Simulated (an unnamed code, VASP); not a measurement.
## Al2O3 (Corundum): VASP beside the unnamed code

One calculation is typed for both programs; each brings its own data sets. How far apart do they land? The cell is taken from a series of runs on this material, whose earlier steps may have relaxed, scaled, displaced or heated it; both programs get it as it stands.

Program: the unnamed code. Level of theory: plane waves, with VASP 6.6.1 beside it; LDA and PBE with D3(BJ). Results are calculated unless marked as measured.

## Step 1: The structure

The structure is trigonal, space group R-3c (No. 167). Conventional cell: a = 4.760 Å, b = 4.760 Å, c = 12.996 Å, α = 90.00°, β = 90.00°, γ = 120.00°. Nearest to Al lie 6 O at 1.86 to 1.97 Å. Nearest to O lie 4 Al at 1.86 to 1.97 Å. Farther neighbours and most contacts between anions are not listed.

Coordinates:

```cif
data_structure
_symmetry_space_group_name_H-M 'P 1'
_symmetry_Int_Tables_number 1
_cell_length_a 5.1302
_cell_length_b 5.1302
_cell_length_c 5.1302
_cell_angle_alpha 55.287
_cell_angle_beta 55.287
_cell_angle_gamma 55.287
_cell_volume 85.02
loop_
_atom_site_label
_atom_site_type_symbol
_atom_site_fract_x
_atom_site_fract_y
_atom_site_fract_z
_atom_site_occupancy
Al1 Al 0.35195 0.35195 0.35195 1
Al2 Al 0.14805 0.14805 0.14805 1
Al3 Al 0.64805 0.64805 0.64805 1
Al4 Al 0.85195 0.85195 0.85195 1
O5 O 0.55631 0.94369 0.25000 1
O6 O 0.25000 0.55631 0.94369 1
O7 O 0.94369 0.25000 0.55631 1
O8 O 0.44369 0.05631 0.75000 1
O9 O 0.75000 0.44369 0.05631 1
O10 O 0.05631 0.75000 0.44369 1
```

## Step 2: VASP: single point, LDA, pair 1

With cell and atoms fixed, the geometry can't cause a difference; cores, projectors, grids and the points listed under the comparison can.

Lines of VASP's logs that name or quote its potential files are left out.

Contents of INCAR:

```
SYSTEM = Al2O3
PREC = Accurate
ENCUT = 520
EDIFF = 1E-06
NELM = 120
ISMEAR = 0
SIGMA = 0.01
LREAL = .FALSE.
ALGO = Normal
GGA = PW92
NBANDS = 34
LORBIT = 11
LWAVE = .FALSE.
LCHARG = .FALSE.
ISIF = 2
LASPH = .TRUE.
GGA_COMPAT = .FALSE.
EFERMI = MIDGAP
KPAR = 2
```

Contents of POSCAR:

```
Al2O3
1.0
    2.3802500000      1.3742379782      4.3318666667
   -2.3802500000      1.3742379782      4.3318666667
    0.0000000000     -2.7484759565      4.3318666667
Al O
4 6
Direct
    0.3519521927      0.3519521927      0.3519521927
    0.1480478073      0.1480478073      0.1480478073
    0.6480478073      0.6480478073      0.6480478073
    0.8519521927      0.8519521927      0.8519521927
    0.5563111599      0.9436888401      0.2500000000
    0.2500000000      0.5563111599      0.9436888401
    0.9436888401      0.2500000000      0.5563111599
    0.4436888401      0.0563111599      0.7500000000
    0.7500000000      0.4436888401      0.0563111599
    0.0563111599      0.7500000000      0.4436888401
```

Contents of KPOINTS:

```
Automatic mesh
0
Gamma
6 6 6
0 0 0
```

The projector-augmented-wave data sets are Al and O (LDA family, release 64).

On the command line:

```console
$ mpirun -np 2 vasp_std
```

Numbers of over 12 decimals in the logs are rounded to 6 here.

What it wrote:

```text
[banner, memory and clock lines left out]
running    2 mpi-ranks, on    1 nodes
 distrk:  each k-point on    1 cores,    2 groups
 distr:  one band on    1 cores,    1 groups

 POSCAR found type information on POSCAR AlO
 POSCAR found :  2 types and      10 ions
|                                                                             |
|               ----> ADVICE to this user running VASP <----                  |
|                                                                             |
|     You enforced a specific xc type in the INCAR file but a different       |
|     [... a line on the potential file left out ...]
|     I HOPE YOU KNOW WHAT YOU ARE DOING!                                     |
|                                                                             |

 LDA part: xc-table for (Slater(with rela. corr.)+PW92), standard interpolation
 POSCAR, INCAR and KPOINTS ok, starting setup
 FFT: planning ... GRIDC
 FFT: planning ... GRID_SOFT
 FFT: planning ... GRID
 WAVECAR not read
 entering main loop
       N       E                     dE             d eps       ncg     rms          rms(c)
DAV:   1     0.217581049154E+03    0.21758E+03   -0.25379E+04  2176   0.134E+03
DAV:   2    -0.792375633084E+02   -0.29682E+03   -0.28654E+03  2782   0.289E+02
DAV:   3    -0.914895243928E+02   -0.12252E+02   -0.12214E+02  2806   0.604E+01
DAV:   4    -0.915782124972E+02   -0.88688E-01   -0.88633E-01  2656   0.596E+00
DAV:   5    -0.915790823007E+02   -0.86980E-03   -0.86964E-03  2770   0.585E-01    0.176E+01
DAV:   6    -0.833387760258E+02    0.82403E+01   -0.30366E+01  2658   0.292E+01    0.628E+00
DAV:   7    -0.832336809026E+02    0.10510E+00   -0.82273E-01  2642   0.459E+00    0.319E+00
DAV:   8    -0.831536267900E+02    0.80054E-01   -0.75240E-02  2704   0.207E+00    0.738E-01
DAV:   9    -0.831468397532E+02    0.67870E-02   -0.12625E-02  2782   0.596E-01    0.268E-01
DAV:  10    -0.831469167912E+02   -0.77038E-04   -0.46847E-04  2600   0.136E-01    0.626E-02
DAV:  11    -0.831468943415E+02    0.22450E-04   -0.14039E-04  2662   0.694E-02    0.253E-02
DAV:  12    -0.831468945311E+02   -0.18958E-06   -0.42592E-06  2742   0.138E-02
   1 F= -.83146895E+02 E0= -.83146895E+02  d E =0.000000E+00
```

From OUTCAR (step 2):

```text
ion  position               nearest neighbor table
   1  0.352  0.352  0.352-   9 1.86  10 1.86   8 1.86   7 1.97   5 1.97   6 1.97   2 2.65   3 2.79
                             3 2.79   3 2.79   2 3.22   2 3.22   2 3.22
   2  0.148  0.148  0.148-  10 1.86   9 1.86   8 1.86   6 1.97   5 1.97   7 1.97   1 2.65   4 2.79
                             4 2.79   4 2.79   1 3.22   1 3.22   1 3.22
   3  0.648  0.648  0.648-   6 1.86   7 1.86   5 1.86  10 1.97   8 1.97   9 1.97   4 2.65   1 2.79
                             1 2.79   1 2.79   4 3.22   4 3.22   4 3.22
   4  0.852  0.852  0.852-   7 1.86   6 1.86   5 1.86   9 1.97   8 1.97  10 1.97   3 2.65   2 2.79
                             2 2.79   2 2.79   3 3.22   3 3.22   3 3.22
   5  0.556  0.944  0.250-   3 1.86   4 1.86   1 1.97   2 1.97
   6  0.250  0.556  0.944-   3 1.86   4 1.86   2 1.97   1 1.97
   7  0.944  0.250  0.556-   4 1.86   3 1.86   1 1.97   2 1.97
   8  0.444  0.056  0.750-   1 1.86   2 1.86   3 1.97   4 1.97
   9  0.750  0.444  0.056-   1 1.86   2 1.86   4 1.97   3 1.97
  10  0.056  0.750  0.444-   2 1.86   1 1.86   3 1.97   4 1.97

  LATTYP: Found a trigonal (rhomboedric) cell.
 ALAT       =     5.1302230849
 COS(alpha) =     0.5694707703

 Subroutine GETGRP returns: Found 12 space group operations
 (whereof  6 operations were pure point group operations)

The static configuration has the point symmetry S_6 .
 The point group associated with its full space group is D_3d.

 Found     32 irreducible k-points:

   k-points           NKPTS =     32   k-points in BZ     NKDIM =     32   number of bands    NBANDS=     34

   dimension x,y,z NGX =    40 NGY =   40 NGZ =   40
   dimension x,y,z NGXF=    80 NGYF=   80 NGZF=   80

   ENCUT  =  520.0 eV  38.22 Ry    6.18 a.u.   9.54  9.54  9.54*2*pi/ulx,y,z

   NELECT =      48.0000    total number of electrons

 k-points in reciprocal lattice and weights: Automatic mesh
   0.00000000  0.00000000  0.00000000       0.005
   0.16666667  0.00000000  0.00000000       0.028
   0.33333333 -0.00000000 -0.00000000       0.028
   0.50000000 -0.00000000 -0.00000000       0.014
   0.16666667  0.16666667  0.00000000       0.028
   0.33333333  0.16666667 -0.00000000       0.056
   0.50000000  0.16666667  0.00000000       0.056
  -0.33333333  0.16666667  0.00000000       0.056
  -0.16666667  0.16666667  0.00000000       0.028
[...]
-0.33333333  0.50000000  0.33333333       0.028
   0.50000000  0.50000000  0.50000000       0.005

 average (electrostatic) potential at core
       1 -69.7231       2 -69.7231       3 -69.7231       4 -69.7231       5 -68.2306
       6 -68.2306       7 -68.2306       8 -68.2306       9 -68.2306      10 -68.2306

 E-fermi :   8.9094

 k-point     1 :       0.0000    0.0000    0.0000
  band No.  band energies     occupation
    ...
     20       5.3274      2.00000
     21       5.3274      2.00000
     22       5.7853      2.00000
     23       5.7853      2.00000
     24       5.8181      2.00000
     25      12.0008      0.00000
     26      14.7763      0.00000
     27      16.3397      0.00000
     28      17.1611      0.00000
     29      17.1611      0.00000
    ...

 k-point     2 :       0.1667    0.0000    0.0000
  band No.  band energies     occupation
    ...
     20       4.9475      2.00000
     21       5.1327      2.00000
     22       5.4785      2.00000
     23       5.7453      2.00000
     24       5.7702      2.00000
     25      12.6203      0.00000
     26      15.2820      0.00000
     27      15.9306      0.00000
     28      16.7938      0.00000
     29      16.8930      0.00000
    ...

 k-point     3 :       0.3333   -0.0000   -0.0000
  band No.  band energies     occupation
    ...
     20       4.4411      2.00000
     21       4.9698      2.00000
     22       5.2728      2.00000
     23       5.5949      2.00000
     24       5.6357      2.00000
     25      13.9058      0.00000
     26      15.4310      0.00000
     27      15.7593      0.00000
     28      16.1901      0.00000
     29      16.5355      0.00000
    ...

  Total       -2.5083521     -2.5083521     -2.6412675      0.0000000      0.0000000      0.0000000
  in kB      -47.2702867    -47.2702867    -49.7750965      0.0000000      0.0000000      0.0000000
  external PRESSURE =     -48.1052233 kB  Pullay stress =       0.0000000 kB

  energy-cutoff  :      520.00
  volume of cell :       85.02
      direct lattice vectors                 reciprocal lattice vectors
     2.380250000  1.374237978  4.331866667     0.210061968  0.121279334  0.076949121
    -2.380250000  1.374237978  4.331866667    -0.210061968  0.121279334  0.076949121
     0.000000000 -2.748475957  4.331866667     0.000000000 -0.242558668  0.076949121

 POSITION                                       TOTAL-FORCE (eV/Angst)
 -----------------------------------------------------------------------------------
      0.00000     -0.00000      4.57383        -0.000000      0.000000     -0.005108
      0.00000     -0.00000      1.92397        -0.000000     -0.000000      0.005108
      0.00000     -0.00000      8.42177        -0.000000     -0.000000      0.005108
      0.00000     -0.00000     11.07163        -0.000000      0.000000     -0.005108
     -0.92206      1.37424      7.58077        -0.079238      0.000000      0.000000
     -0.72910     -1.48564      7.58077         0.039619     -0.068622     -0.000000
      1.65115      0.11140      7.58077         0.039619      0.068622     -0.000000
      0.92206     -1.37424      5.41483         0.079238      0.000000      0.000000
      0.72910      1.48564      5.41483        -0.039619      0.068622     -0.000000
     -1.65115     -0.11140      5.41483        -0.039619     -0.068622     -0.000000
 -----------------------------------------------------------------------------------
    total drift:                                0.000000     -0.000000      0.000000

  FREE ENERGIE OF THE ION-ELECTRON SYSTEM (eV)
  ---------------------------------------------------
  free  energy   TOTEN  =       -83.1468945311 eV

  energy  without entropy=      -83.1468945311  energy(sigma->0) =      -83.14689453

 total charge
# of ion       s       p       d       tot
------------------------------------------
    1        0.318   0.414   0.000   0.732
    2        0.318   0.414   0.000   0.732
    3        0.318   0.414   0.000   0.732
    4        0.318   0.414   0.000   0.732
    5        1.536   3.625   0.000   5.161
    6        1.536   3.625   0.000   5.161
    7        1.536   3.625   0.000   5.161
    8        1.536   3.625   0.000   5.161
    9        1.536   3.625   0.000   5.161
   10        1.536   3.625   0.000   5.161
--------------------------------------------------
tot         10.487  23.403   0.000  33.890

[... 3 further parts left out ...]
```

The run ends at a pressure of -4.81 GPa, with forces up to 0.079 eV/Å.

## Step 3: unnamed code: single point, LDA, pair 1

The unnamed code runs on its default PAW (the set named soft_2) files.

The same cell, functional (in two slightly different forms) and mesh now go to the unnamed code.

Contents of input.yaml:

```yaml
crystal:
  lattice:
    - [2.38025, 1.3742379782, 4.3318666667]
    - [-2.38025, 1.3742379782, 4.3318666667]
    - [0.0, -2.7484759565, 4.3318666667]
  atoms:
    - { symbol: Al, position: [0.3519521927, 0.3519521927, 0.3519521927] }
    - { symbol: Al, position: [0.1480478073, 0.1480478073, 0.1480478073] }
    - { symbol: Al, position: [0.6480478073, 0.6480478073, 0.6480478073] }
    - { symbol: Al, position: [0.8519521927, 0.8519521927, 0.8519521927] }
    - { symbol: O, position: [0.5563111599, 0.9436888401, 0.25] }
    - { symbol: O, position: [0.25, 0.5563111599, 0.9436888401] }
    - { symbol: O, position: [0.9436888401, 0.25, 0.5563111599] }
    - { symbol: O, position: [0.4436888401, 0.0563111599, 0.75] }
    - { symbol: O, position: [0.75, 0.4436888401, 0.0563111599] }
    - { symbol: O, position: [0.0563111599, 0.75, 0.4436888401] }
kpoints:
  mp_grid: { grid: [6, 6, 6] }
hamiltonian:
  xc: lda
scf:
  occupations: { method: fixed }
  n_extra_bands: 7
  lower_state_search: "off"
  convergence: { dr2_threshold: 1.0e-09 }
output:
  eigenvalues: true
basis:
  ecutwfc: 650
```

On the command line:

```console
$ dft run input.yaml --threads 20 --pin off --max-ram 73728MiB --backend cpu --events-out ev --progress --plain --runs-dir out
```

What it wrote:

```text
scf.n_extra_bands = 7 over 24 filled bands (N_el = 48.0): the run solves 31 bands
Engine: dft, aarch64-unknown-linux-gnu
Pseudopotentials: kind: paw
Pseudopotential: Al, paw, valence charge 3, recommended cutoff 420 eV (normal), Al.paw
Pseudopotential: O, paw, valence charge 6, recommended cutoff 420 eV (normal), O.paw
Functional definition: SPW92
  exchange = slater_x
  correlation = pw_c
Crystal: 10 atoms, lattice volume = 85.018 Å³
Basis set: ecut = 650 eV, 3235 PW (Γ)
Bands: 31, of which v1, the nominal top of the filled ones, is band 24 counted from 1 (23 counted from 0)
Symmetry: 12 space group operations
Space group: R-3c (ITA 167), of the structure as read, at distance tolerance 4.4e-5 Å
k-points: 32 of 216
Non-local potential: Al, projectors of the file, l = 0: 2, l = 1: 2, l = 2: 1
Non-local potential: O, projectors of the file, l = 0: 2, l = 1: 2, l = 2: 1
PAW form: soft (Blöchl's): semilocal exchange-correlation on the pseudo side does not see the compensation charge
PAW frozen core: Al, regenerated for the run's functional, and the local potential with it (the file was generated under x = pbe(κ = 0.804, μ = 0.219515), c = pbe(β = 0.066725))
PAW frozen core: O, regenerated for the run's functional, and the local potential with it (the file was generated under x = pbe(κ = 0.804, μ = 0.219515), c = pbe(β = 0.066725))
PAW one-centre angular grid: Al, 110 points (default); XC on 64 Gauss nodes
PAW one-centre angular grid: O, 110 points (default); XC on 64 Gauss nodes
Initial density: superposition of atomic densities (neutral atoms: chi_scale 0, normalization atom), corrected by the library's trained network
Initial wavefunctions: pseudopotential atomic-orbital guess
Functional: x = slater, c = lda
SCF iter   1: F=—  HF=-5399.944321 eV  |F-HF|=—  |Δ(HF+E_count)|=         —  Δρ=1.70e-2  dr2=2.13e-1  ethr=1.77e-3  ⟨swp⟩=5.5  Hψ=4115  notcnv=0  defer=138
preconditioner: auto → Resta (q_TF=auto, 2.480 Å⁻¹)  ε∞=3.9  [insulator: Δε(μ)=6.029 eV  Ē_g=16.509 eV  n_scr=20 (ndim 8)  ℏωp=27.9 eV  f_vac=0.000  ε∞_Penn≈3.9]
SCF iter   2: F=—  HF=-5399.880647 eV  |F-HF|=—  |Δ(HF+E_count)|=   6.37e-2  Δρ=4.32e-3  dr2=6.27e-3  ethr=4.44e-4  ⟨swp⟩=2.3  Hψ=1816  notcnv=0  defer=157
SCF iter   3: F=—  HF=-5399.878772 eV  |F-HF|=—  |Δ(HF+E_count)|=   1.88e-3  Δρ=2.07e-3  dr2=1.77e-3  ethr=1.31e-5  ⟨swp⟩=2.3  Hψ=1197  notcnv=0  defer=160
SCF iter   4: F=—  HF=-5399.878073 eV  |F-HF|=—  |Δ(HF+E_count)|=   6.99e-4  Δρ=1.46e-4  dr2=1.12e-5  ethr=3.69e-6  ⟨swp⟩=2.9  Hψ=1608  notcnv=0  defer=160
SCF iter   5: F=—  HF=-5399.878073 eV  |F-HF|=—  |Δ(HF+E_count)|=   3.65e-7  Δρ=1.76e-5  dr2=2.05e-7  ethr=2.33e-8  ⟨swp⟩=2.0  Hψ=1602  notcnv=0  defer=136
SCF iter   6: F=—  HF=-5399.878087 eV  |F-HF|=—  |Δ(HF+E_count)|=   1.44e-5  Δρ=2.60e-6  dr2=6.04e-9  ethr=4.28e-10  ⟨swp⟩=2.8  Hψ=1791  notcnv=0  defer=110
SCF iter   7: F=-5399.878087 eV  HF=-5399.878087 eV  |F-HF|=2.91e-11  |Δ(HF+E_count)|=   1.36e-9  Δρ=4.50e-7  dr2=1.83e-10  ethr=2.08e-12  ⟨swp⟩=12.6  Hψ=4289  notcnv=0
SCF 1 converged in 7 iterations: F = -5399.878087 eV  dr2 = 1.83e-10
  greatest PAW one-centre occupation: 0.853 electrons in one spin orbital (limit 2), on the O atom at site 9 (counted from 0), in its partial waves of l = 0
SCF converged after 7 iterations
Free energy (F): -5399.878087 eV
Harris-Foulkes:  -5399.878087 eV  (|F-HF|=2.91e-11)
Internal energy: -5399.878087 eV  (E = F + TS)
E sigma→0 (E₀):  -5399.878087 eV
Fermi energy:    7.387198 eV
--- Per-component energies (eV) ---
  E_band       = 52.285743
  E_kinetic    = 1174.536968
  E_local      = -1978.435824  (includes V_loc(G=0)·N_el)
  E_nonlocal   = 339.642940
  E_hartree    = 724.932015
  E_xc         = -603.584051
  E_vxc        = -691.375480  (∫ρ·V_xc dr)
  E_paw        = -2660.554833  (= ΣΔE_a)
  E_vpaw       = -241.949911  (= ΣTr[D̂ρ^β])
  E_aug_tail   = 0.002785  (compensation charges beyond the density's cutoff)
  E_ewald      = -2397.222482
  E_core_change = 0.804395  (= ΣΔE_core)
  E_smearing   = -0.000000  (= −TS)
  E_closure    = -0.000000  (closes the sum)
  Σ components = -5399.878087   (vs F -5399.878087, Δ=0.00e0)
--- Band table (eV; the first three rows and the last of 32) ---
  k-point 0: bands = [... 20 lower, 6.8945, 7.3544, 7.3544, 7.3872, 13.5587, 16.3615, 17.9236, 18.7442, ... 3 higher]
  k-point 1: bands = [... 20 lower, 6.7013, 7.0459, 7.3138, 7.3387, 14.1786, 16.8642, 17.5147, 18.3647, ... 3 higher]
  k-point 2: bands = [... 20 lower, 6.5394, 6.8404, 7.1630, 7.2037, 15.4650, 17.0148, 17.3365, 17.7582, ... 3 higher]
  k-point 31: bands = [... 20 lower, 7.0132, 7.0132, 7.0132, 7.0132, 15.9454, 15.9454, 18.2341, 18.2341, ... 3 higher]
```

Elapsed: 3.8 s, on 20 threads of Arm Neoverse V2, shared host; peak memory 0.94 GiB.

## Step 4: Comparison

Known differences besides the potentials themselves: fixed occupations in the unnamed code, narrow Gaussian smearing in VASP; the cutoff is 650 eV in the unnamed code and 520 eV in VASP; VASP's log shows a relativistic correction to its local exchange, the unnamed code's none. Total energies have different zeros and are not compared.

Both answers:

| quantity | unnamed code | VASP | difference |
| --- | --- | --- | --- |
| gap on the k mesh (eV) | 6.171 | 6.183 | -0.011 |

A gap on the mesh is an upper bound, since the band edges may lie between its points.

## Step 5: VASP: single point, PBE with D3(BJ)

A single point takes one fixed geometry, so differences don't come from the geometry; what else differs is listed under the comparison.

INCAR, as its differences from that of step 2:

```diff
@@ -9,3 +9,4 @@
 ALGO = Normal
-GGA = PW92
+GGA = PE
+IVDW = 12
 NBANDS = 34
```

POSCAR is that of step 2.

KPOINTS is that of step 2.

PAW data sets: Al and O (PBE family, release 64).

On the command line:

```console
$ mpirun -np 2 vasp_std
```

What it wrote:

```text
[banner, memory and clock lines left out]
running    2 mpi-ranks, on    1 nodes
[...]
LDA part: xc-table for (Slater+PW92), standard interpolation
 POSCAR, INCAR and KPOINTS ok, starting setup
[...]
entering main loop
       N       E                     dE             d eps       ncg     rms          rms(c)
DAV:   1     0.230585195575E+03    0.23059E+03   -0.25407E+04  2176   0.134E+03
DAV:   2    -0.700316511795E+02   -0.30062E+03   -0.29015E+03  2782   0.291E+02
DAV:   3    -0.827135507196E+02   -0.12682E+02   -0.12642E+02  2806   0.618E+01
DAV:   4    -0.828113262749E+02   -0.97776E-01   -0.97722E-01  2656   0.626E+00
[...]
DAV:  11    -0.747523361137E+02    0.35301E-04   -0.36375E-04  2726   0.109E-01    0.228E-02
DAV:  12    -0.747523386815E+02   -0.25678E-05   -0.21567E-05  2556   0.281E-02    0.552E-03
DAV:  13    -0.747523382260E+02    0.45550E-06   -0.32367E-06  2622   0.100E-02
   1 F= -.77119711E+02 E0= -.77119711E+02  d E =0.000000E+00
```

Parts of OUTCAR (step 5):

```text
 Edisp (eV)   -2.36737

  Total       1.48003     1.48003     1.25312     0.00000    -0.00000     0.00000
  in kB      27.89148    27.89148    23.61531     0.00000    -0.00000     0.00000
  external pressure =       26.47 kB  Pullay stress =        0.00 kB

 POSITION                                       TOTAL-FORCE (eV/Angst)
 -----------------------------------------------------------------------------------
      0.00000     -0.00000      4.57383         0.000000     -0.000000      0.026854
      0.00000     -0.00000      1.92397         0.000000      0.000000     -0.026854
      0.00000     -0.00000      8.42177         0.000000      0.000000     -0.026854
      0.00000     -0.00000     11.07163         0.000000     -0.000000      0.026854
     -0.92206      1.37424      7.58077         0.028718     -0.000000      0.000000
     -0.72910     -1.48564      7.58077        -0.014359      0.024870     -0.000000
      1.65115      0.11140      7.58077        -0.014359     -0.024870     -0.000000
      0.92206     -1.37424      5.41483        -0.028718     -0.000000      0.000000
      0.72910      1.48564      5.41483         0.014359     -0.024870     -0.000000
     -1.65115     -0.11140      5.41483         0.014359      0.024870     -0.000000
 -----------------------------------------------------------------------------------
    total drift:                                0.000000     -0.000000      0.000000

  FREE ENERGIE OF THE ION-ELECTRON SYSTEM (eV)
  ---------------------------------------------------
  free  energy   TOTEN  =       -77.1197109764 eV

  energy  without entropy=      -77.1197109764  energy(sigma->0) =      -77.11971098

[... 2 parts as in an earlier step ...]

[... 1 further part left out ...]
[key lines of the parts left out:]
E-fermi :   9.2461
```

The run ends at a pressure of 2.65 GPa, with forces up to 0.029 eV/Å.

[end of part 1 of 2]

[Lines on the potential files, build, host, timing and source positions are cut from VASP's logs without a mark.]

[Logs are printed without paths, hosts, clocks, repeated set-up lines and the standing remarks that a program may print on its own settings, such as how far it seeks lower states.]

[Hosts, paths, dates, database ids (printed as entryN), source tags and the programs' standing remarks are cut or masked in the printed files.]

[VASP runs that did not converge can be left out without a line of their own.]
